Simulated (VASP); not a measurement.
Write the native input for VASP 6.6.1 that does the following.

```yaml
Task: single point
Functional: PBE
Potentials_or_basis: VASP PAW PBE potentials, release 64 (Nb_sv, B)
Cutoff: 520 eV
k_mesh: 15 × 15 × 12
Occupations: fermi-dirac, width 0.02 eV
Spin: no spin polarisation
Dipole_correction: no
Further_INCAR_settings: ALGO = Normal; EDIFF = 1e-06; NBANDS = 16
```

The structure of NbB2 lies in POSCAR:

```
NbB2
1.0
    3.0548261515      0.0000000000      0.0000000000
   -1.5274130757      2.6455570514      0.0000000000
    0.0000000000      0.0000000000      3.2726037773
Nb B
1 2
Direct
    0.0000000000      0.0000000000      0.0000000000
    0.6666666667      0.3333333333      0.5000000000
    0.3333333333      0.6666666667      0.5000000000
```

These files were run (other wordings do the same):

INCAR

```
ALGO     = Normal         # electronic algorithm
EDIFF    = 1E-6           # SCF threshold, eV
ENCUT    = 520            # plane-wave cutoff, eV
GGA      = PE             # functional
ISIF     = 2              # what is computed and relaxed
ISMEAR   = -1             # smearing method
LASPH    = True           # aspherical terms in the spheres
LCHARG   = False          # write CHGCAR
LREAL    = False          # projectors in reciprocal space
LWAVE    = False          # write WAVECAR
NBANDS   = 16             # bands
NELM     = 100            # most SCF steps
PREC     = Accurate       # precision mode
SIGMA    = 0.02           # smearing width, eV
```

KPOINTS

```
k-points
0
Gamma
  15 15 12
```

Potentials or basis: VASP PAW PBE potentials, release 64 (Nb_sv, B).

Command:

```bash
$ cat potpaw_PBE.64/Nb_sv/POTCAR potpaw_PBE.64/B/POTCAR > POTCAR
$ mpirun -np 1 vasp_std > vasp.out
```

Results of the run:

- Pressure: 16.1 GPa
- Band gap on the k mesh: none (metal or under the smearing width)

Caveat: so large a pressure means that the cell lies far from this level's equilibrium, or that cutoff or potentials fall short.

Wall time 31 s on 1 thread of Intel(R) Xeon(R) 6975P-C (Granite Rapids) (shared host), peak memory 0.19 GiB.
